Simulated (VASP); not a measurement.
# Sr2GaSbO6: what moves the LDA gap besides the functional, part 2 of 2

How far does the LDA gap of Sr2GaSbO6 depend on cutoff, mesh and cell? The starting structure is a computed structure from the Materials Project. The atoms were first relaxed with LDA in that cell, in a run that isn't shown, and the relaxed structure is the one below.

VASP 6.6.1.

Results so far: reference 1.211 eV; cell and atoms relaxed by LDA 1.822 eV.

## (4) Bands with no band path

Level of this step: LDA; plane waves and PAW (Sb, Sr_sv, Ga_d, O) (VASP).

Against step 2 the input has no band path (also changed: NBANDS).

File INCAR:

```
SYSTEM = Sr2GaSbO6
PREC = Accurate
ENCUT = 460
EDIFF = 1E-06
NELM = 100
ISMEAR = 0
SIGMA = 0.03
LREAL = .FALSE.
ALGO = Normal
GGA = CA
NBANDS = 47
LORBIT = 11
LWAVE = .FALSE.
LCHARG = .FALSE.
KPAR = 16
LASPH = .TRUE.
```

File POSCAR:

```
Sr2GaSbO6
1.0
   -2.7972940000      2.7972940000      4.0529860000
    2.7972940000     -2.7972940000      4.0529860000
    2.7972940000      2.7972940000     -4.0529860000
Sb Sr Ga O
1 2 1 6
Direct
    0.5000000000      0.5000000000      0.0000000000
    0.2500000000      0.7500000000      0.5000000000
    0.7500000000      0.2500000000      0.5000000000
    0.0000000000      0.0000000000      0.0000000000
    0.2522339304      0.2522339304      0.0000000000
    0.7477660696      0.7477660696      0.0000000000
    0.2080161572      0.2913304809      0.4993466381
    0.7086695191      0.2080161572      0.9166856763
    0.2913304809      0.7919838428      0.0833143237
    0.7919838428      0.7086695191      0.5006533619
```

File KPOINTS:

```
Automatic mesh
0
Gamma
6 6 6
0 0 0
```

The projector-augmented-wave data sets are Sb, Sr_sv, Ga_d and O (LDA family, release 64).

The run is started by

```
mpirun -np 16 vasp_std
```

What it wrote:

```text
[... set-up lines as in an earlier step ...]
 entering main loop
       N       E                     dE             d eps       ncg     rms          rms(c)
DAV:   1     0.762300100473E+03    0.76230E+03   -0.33485E+04  3735   0.175E+03
DAV:   2     0.164795518914E+02   -0.74582E+03   -0.71322E+03  3989   0.489E+02
DAV:   3    -0.732678908214E+02   -0.89747E+02   -0.88676E+02  4015   0.154E+02
DAV:   4    -0.789007593627E+02   -0.56329E+01   -0.56093E+01  5241   0.353E+01
[...]
DAV:  11    -0.699420220619E+02   -0.31362E-04   -0.42134E-04  5585   0.134E-01    0.404E-02
DAV:  12    -0.699420177328E+02    0.43291E-05   -0.40348E-05  4513   0.367E-02    0.171E-02
DAV:  13    -0.699420178003E+02   -0.67556E-07   -0.57295E-06  4745   0.194E-02
   1 F= -.69942018E+02 E0= -.69942018E+02  d E =-.346822E-23
```

It took 16 s on 16 MPI ranks of AMD EPYC 9R45, shared host; peak memory 5 GiB.

OUTCAR, selected parts (step 4):

```text
  Total       -8.3499892     -8.3499892     -8.4320165     -0.0000000      0.0000000      0.0000000
  in kB     -105.4593697   -105.4593697   -106.4953648     -0.0000002      0.0000000      0.0000000
  external PRESSURE =    -105.8047014 kB  Pullay stress =       0.0000000 kB

 POSITION                                       TOTAL-FORCE (eV/Angst)
 -----------------------------------------------------------------------------------
      0.00000      0.00000      4.05299         0.000000     -0.000000      0.000000
      2.79729      0.00000      2.02649        -0.000000      0.000000      0.000000
      0.00000      2.79729      2.02649         0.000000     -0.000000      0.000000
      0.00000      0.00000      0.00000         0.000000      0.000000      0.000000
      0.00000      0.00000      2.04460         0.000000      0.000000      0.009133
      0.00000      0.00000      6.06137        -0.000000     -0.000000     -0.009133
      1.62987      1.16376      0.00000        -0.005795     -0.003154      0.000000
      1.16376      3.96471      0.00000        -0.003154      0.005795      0.000000
      1.63353     -1.16742      4.05299         0.003154     -0.005795      0.000000
      1.16742      1.63353      4.05299         0.005795      0.003154      0.000000
 -----------------------------------------------------------------------------------
    total drift:                               -0.000000      0.000000     -0.000000

  FREE ENERGIE OF THE ION-ELECTRON SYSTEM (eV)
  ---------------------------------------------------
  free  energy   TOTEN  =       -69.9420178003 eV

  energy  without entropy=      -69.9420178003  energy(sigma->0) =      -69.94201780

[... 1 part as in an earlier step ...]

[... 2 further parts left out ...]
[key lines of the parts left out:]
E-fermi :   3.8473
```

With no band path the gap is 1.211 eV, +0.000 eV from the reference, read on the mesh alone.

## (5) Bands with a cutoff of 640 eV

Against step 2 the input has ENCUT = 640.

INCAR: that of step 4 with these lines changed.

```diff
@@ -2,3 +2,3 @@
 PREC = Accurate
-ENCUT = 460
+ENCUT = 640
 EDIFF = 1E-06
@@ -10,3 +10,3 @@
 GGA = CA
-NBANDS = 47
+NBANDS = 61
 LORBIT = 11
```

POSCAR is that of step 4.

KPOINTS is that of step 4.

File KPOINTS_OPT:

```
Line mode
8
Line-mode
Reciprocal
  0.00000000   0.00000000   0.00000000 GAMMA
  0.00000000   0.00000000   0.50000000 X

  0.00000000   0.00000000   0.50000000 X
 -0.23817492   0.23817492   0.50000000 Y

 -0.23817492   0.23817492   0.50000000 Y
 -0.36908746   0.36908746   0.36908746 S

 -0.36908746   0.36908746   0.36908746 S
  0.00000000   0.00000000   0.00000000 GAMMA

  0.00000000   0.00000000   0.00000000 GAMMA
  0.50000000   0.50000000  -0.50000000 Z

  0.50000000   0.50000000  -0.50000000 Z
  0.36908746   0.63091254  -0.36908746 S1

  0.36908746   0.63091254  -0.36908746 S1
  0.00000000   0.50000000   0.00000000 N

  0.00000000   0.50000000   0.00000000 N
  0.25000000   0.25000000   0.25000000 P

  0.25000000   0.25000000   0.25000000 P
  0.50000000   0.50000000  -0.23817492 Y1

  0.50000000   0.50000000  -0.23817492 Y1
  0.50000000   0.50000000  -0.50000000 Z

  0.00000000   0.00000000   0.50000000 X
  0.25000000   0.25000000   0.25000000 P
```

The run is started by

```
mpirun -np 16 vasp_std
```

What it wrote:

```text
[... set-up lines as in an earlier step ...]
 entering main loop
       N       E                     dE             d eps       ncg     rms          rms(c)
DAV:   1     0.781444683049E+03    0.78144E+03   -0.38414E+04  5131   0.168E+03
DAV:   2     0.363751324482E+02   -0.74507E+03   -0.66996E+03  4880   0.489E+02
DAV:   3    -0.719846608080E+02   -0.10836E+03   -0.10573E+03  5282   0.147E+02
DAV:   4    -0.789167895964E+02   -0.69321E+01   -0.68678E+01  6229   0.338E+01
[...]
DAV:  11    -0.699486622578E+02   -0.10703E-04   -0.32515E-04  6544   0.759E-02    0.527E-02
DAV:  12    -0.699486573001E+02    0.49576E-05   -0.30374E-05  5389   0.383E-02    0.188E-02
DAV:  13    -0.699486570534E+02    0.24674E-06   -0.70689E-06  5907   0.145E-02
   1 F= -.69948657E+02 E0= -.69948657E+02  d E =-.112818E-31
 Start KPOINTS_OPT (optional k-point list driver)
k-point batch [1-36\88]
       N       E                     dE             ncg
DAV:   1     0.140753673601E+05   -0.40289E+05     5204
DAV:   2    -0.119212612124E+05   -0.25997E+05     4834
DAV:   3    -0.158797466913E+05   -0.39585E+04     5586
DAV:   4    -0.161050840082E+05   -0.22534E+03     5917
DAV:   5    -0.161116828297E+05   -0.65988E+01     6516
DAV:   6    -0.161117754761E+05   -0.92646E-01     5622
DAV:   7    -0.161117774374E+05   -0.19613E-02     6503
DAV:   8    -0.161117774654E+05   -0.28070E-04     5293
DAV:   9    -0.161117774659E+05   -0.45658E-06     4110
[...]
k-point batch [73-88\88]
       N       E                     dE             ncg
DAV:   1     0.473292228457E+05   -0.27587E+05     2290
DAV:   2     0.355749193594E+05   -0.11754E+05     2096
DAV:   3     0.337668320054E+05   -0.18081E+04     2485
DAV:   4     0.336578242134E+05   -0.10901E+03     2699
DAV:   5     0.336549469691E+05   -0.28772E+01     2928
DAV:   6     0.336549036812E+05   -0.43288E-01     2484
DAV:   7     0.336549024924E+05   -0.11888E-02     2915
DAV:   8     0.336549024758E+05   -0.16588E-04     2369
DAV:   9     0.336549024753E+05   -0.47251E-06     2027
```

Elapsed: 79 s, on 16 MPI ranks; peak memory 11 GiB.

OUTCAR, selected parts (step 5):

```text
  Total       -7.9629548     -7.9629548     -8.0427137      0.0000000     -0.0000000      0.0000000
  in kB     -100.5711721   -100.5711721   -101.5785178      0.0000000     -0.0000000      0.0000000
  external PRESSURE =    -100.9069540 kB  Pullay stress =       0.0000000 kB

 POSITION                                       TOTAL-FORCE (eV/Angst)
 -----------------------------------------------------------------------------------
      0.00000      0.00000      4.05299         0.000000      0.000000     -0.000000
      2.79729      0.00000      2.02649         0.000000      0.000000     -0.000000
      0.00000      2.79729      2.02649         0.000000      0.000000     -0.000000
      0.00000      0.00000      0.00000         0.000000      0.000000     -0.000000
      0.00000      0.00000      2.04460         0.000000      0.000000      0.008979
      0.00000      0.00000      6.06137         0.000000      0.000000     -0.008979
      1.62987      1.16376      0.00000        -0.006705     -0.003000     -0.000000
      1.16376      3.96471      0.00000        -0.003000      0.006705     -0.000000
      1.63353     -1.16742      4.05299         0.003000     -0.006705     -0.000000
      1.16742      1.63353      4.05299         0.006705      0.003000     -0.000000
 -----------------------------------------------------------------------------------
    total drift:                                0.000000     -0.000000     -0.000000

  FREE ENERGIE OF THE ION-ELECTRON SYSTEM (eV)
  ---------------------------------------------------
  free  energy   TOTEN  =       -69.9486570534 eV

  energy  without entropy=      -69.9486570534  energy(sigma->0) =      -69.94865705

[... 1 part as in an earlier step ...]

[... 2 further parts left out ...]
[key lines of the parts left out:]
E-fermi :   3.8852
```

With a cutoff of 640 eV the gap is 1.211 eV, +0.000 eV from the reference.

## (6) Bands with an 8×8×8 mesh

Against step 2 the input has an 8×8×8 mesh.

INCAR: that of step 5 with these lines changed.

```diff
@@ -2,3 +2,3 @@
 PREC = Accurate
-ENCUT = 640
+ENCUT = 460
 EDIFF = 1E-06
```

POSCAR is that of step 5.

File KPOINTS:

```
Automatic mesh
0
Gamma
8 8 8
0 0 0
```

KPOINTS_OPT is that of step 5.

The run is started by

```
mpirun -np 16 vasp_std
```

What it wrote:

```text
[... set-up lines as in an earlier step ...]
 entering main loop
       N       E                     dE             d eps       ncg     rms          rms(c)
DAV:   1     0.669123609365E+03    0.66912E+03   -0.31643E+04 10998   0.135E+03
DAV:   2     0.151866899464E+02   -0.65394E+03   -0.59064E+03 10891   0.412E+02
DAV:   3    -0.738614403029E+02   -0.89048E+02   -0.87135E+02 11584   0.126E+02
DAV:   4    -0.789404178180E+02   -0.50790E+01   -0.50342E+01 13391   0.280E+01
[...]
DAV:  11    -0.699420370472E+02   -0.10615E-04   -0.33073E-04 14168   0.751E-02    0.526E-02
DAV:  12    -0.699420324947E+02    0.45525E-05   -0.30290E-05 11689   0.382E-02    0.186E-02
DAV:  13    -0.699420321124E+02    0.38233E-06   -0.69912E-06 12640   0.148E-02
   1 F= -.69942032E+02 E0= -.69942032E+02  d E =-.603390E-32
 Start KPOINTS_OPT (optional k-point list driver)
k-point batch [1-78\88]
       N       E                     dE             ncg
DAV:   1     0.215176252155E+05   -0.95423E+05    11261
DAV:   2    -0.275850409439E+05   -0.49103E+05    10729
DAV:   3    -0.346717877612E+05   -0.70867E+04    12427
DAV:   4    -0.350189598360E+05   -0.34717E+03    12747
DAV:   5    -0.350293885676E+05   -0.10429E+02    13972
DAV:   6    -0.350295414440E+05   -0.15288E+00    12311
DAV:   7    -0.350295444119E+05   -0.29679E-02    14009
DAV:   8    -0.350295444564E+05   -0.44493E-04    11579
DAV:   9    -0.350295444572E+05   -0.85113E-06     8814
k-point batch [79-88\88]
       N       E                     dE             ncg
DAV:   1     0.110776912386E+06   -0.15635E+05     1423
DAV:   2     0.104468001632E+06   -0.63089E+04     1374
DAV:   3     0.103574424452E+06   -0.89358E+03     1652
DAV:   4     0.103533699788E+06   -0.40725E+02     1616
DAV:   5     0.103532493010E+06   -0.12068E+01     1838
DAV:   6     0.103532475293E+06   -0.17717E-01     1567
DAV:   7     0.103532474922E+06   -0.37127E-03     1806
DAV:   8     0.103532474916E+06   -0.59921E-05     1455
DAV:   9     0.103532474916E+06   -0.13744E-06     1246
```

Wall time 55 s (16 MPI ranks); peak memory 12 GiB.

From OUTCAR (step 6):

```text
  Total       -8.3494637     -8.3494637     -8.4284847     -0.0000000      0.0000000      0.0000000
  in kB     -105.4527328   -105.4527328   -106.4507591     -0.0000005      0.0000000      0.0000000
  external PRESSURE =    -105.7854083 kB  Pullay stress =       0.0000000 kB

 POSITION                                       TOTAL-FORCE (eV/Angst)
 -----------------------------------------------------------------------------------
      0.00000      0.00000      4.05299         0.000000     -0.000000      0.000000
      2.79729      0.00000      2.02649         0.000000     -0.000000      0.000000
      0.00000      2.79729      2.02649        -0.000000      0.000000      0.000000
      0.00000      0.00000      0.00000         0.000000     -0.000000      0.000000
      0.00000      0.00000      2.04460        -0.000000     -0.000000      0.009430
      0.00000      0.00000      6.06137        -0.000000     -0.000000     -0.009430
      1.62987      1.16376      0.00000        -0.005879     -0.003124      0.000000
      1.16376      3.96471      0.00000        -0.003124      0.005879      0.000000
      1.63353     -1.16742      4.05299         0.003124     -0.005879      0.000000
      1.16742      1.63353      4.05299         0.005879      0.003124      0.000000
 -----------------------------------------------------------------------------------
    total drift:                               -0.000000      0.000000     -0.000000

  FREE ENERGIE OF THE ION-ELECTRON SYSTEM (eV)
  ---------------------------------------------------
  free  energy   TOTEN  =       -69.9420321124 eV

  energy  without entropy=      -69.9420321124  energy(sigma->0) =      -69.94203211

[... 1 part as in an earlier step ...]

[... 2 further parts left out ...]
[key lines of the parts left out:]
E-fermi :   3.8863
```

With an 8×8×8 mesh the gap is 1.211 eV, +0.000 eV from the reference.

## (7) All runs side by side

```tsv
run	gap (eV)	change (eV)	core minutes
reference	1.211	-	12.0
cell and atoms relaxed by LDA	1.822	0.612	11.5
no band path	1.211	0.0	4.32
a cutoff of 640 eV	1.211	0.0	21.1
an 8×8×8 mesh	1.211	0.0	14.7
```

Core minutes are wall time times ranks of the run shown, on a shared host.

## (8) Outcome

```json
{
  "reference gap": "1.211 eV",
  "gap with cell and atoms relaxed by LDA": "1.822 eV",
  "gap with no band path": "1.211 eV",
  "gap with a cutoff of 640 eV": "1.211 eV",
  "gap with an 8×8×8 mesh": "1.211 eV"
}
```

Among the runs that read a gap along the path, the one with cell and atoms relaxed by LDA moves it most, by +0.612 eV. On finer settings it changes by +0.000 eV with a cutoff of 640 eV and +0.000 eV with an 8×8×8 mesh. The functional's own error isn't tested here. Further runs on this material are not shown.

[Lines on the potential files, build, host, timing and source positions are cut from VASP's logs without a mark.]

[Logs are printed without paths, hosts, clocks, repeated set-up lines and the standing remarks that a program may print on its own settings, such as how far it seeks lower states.]

[Hosts, paths, dates, database ids (printed as entryN), source tags and the programs' standing remarks are cut or masked in the printed files.]
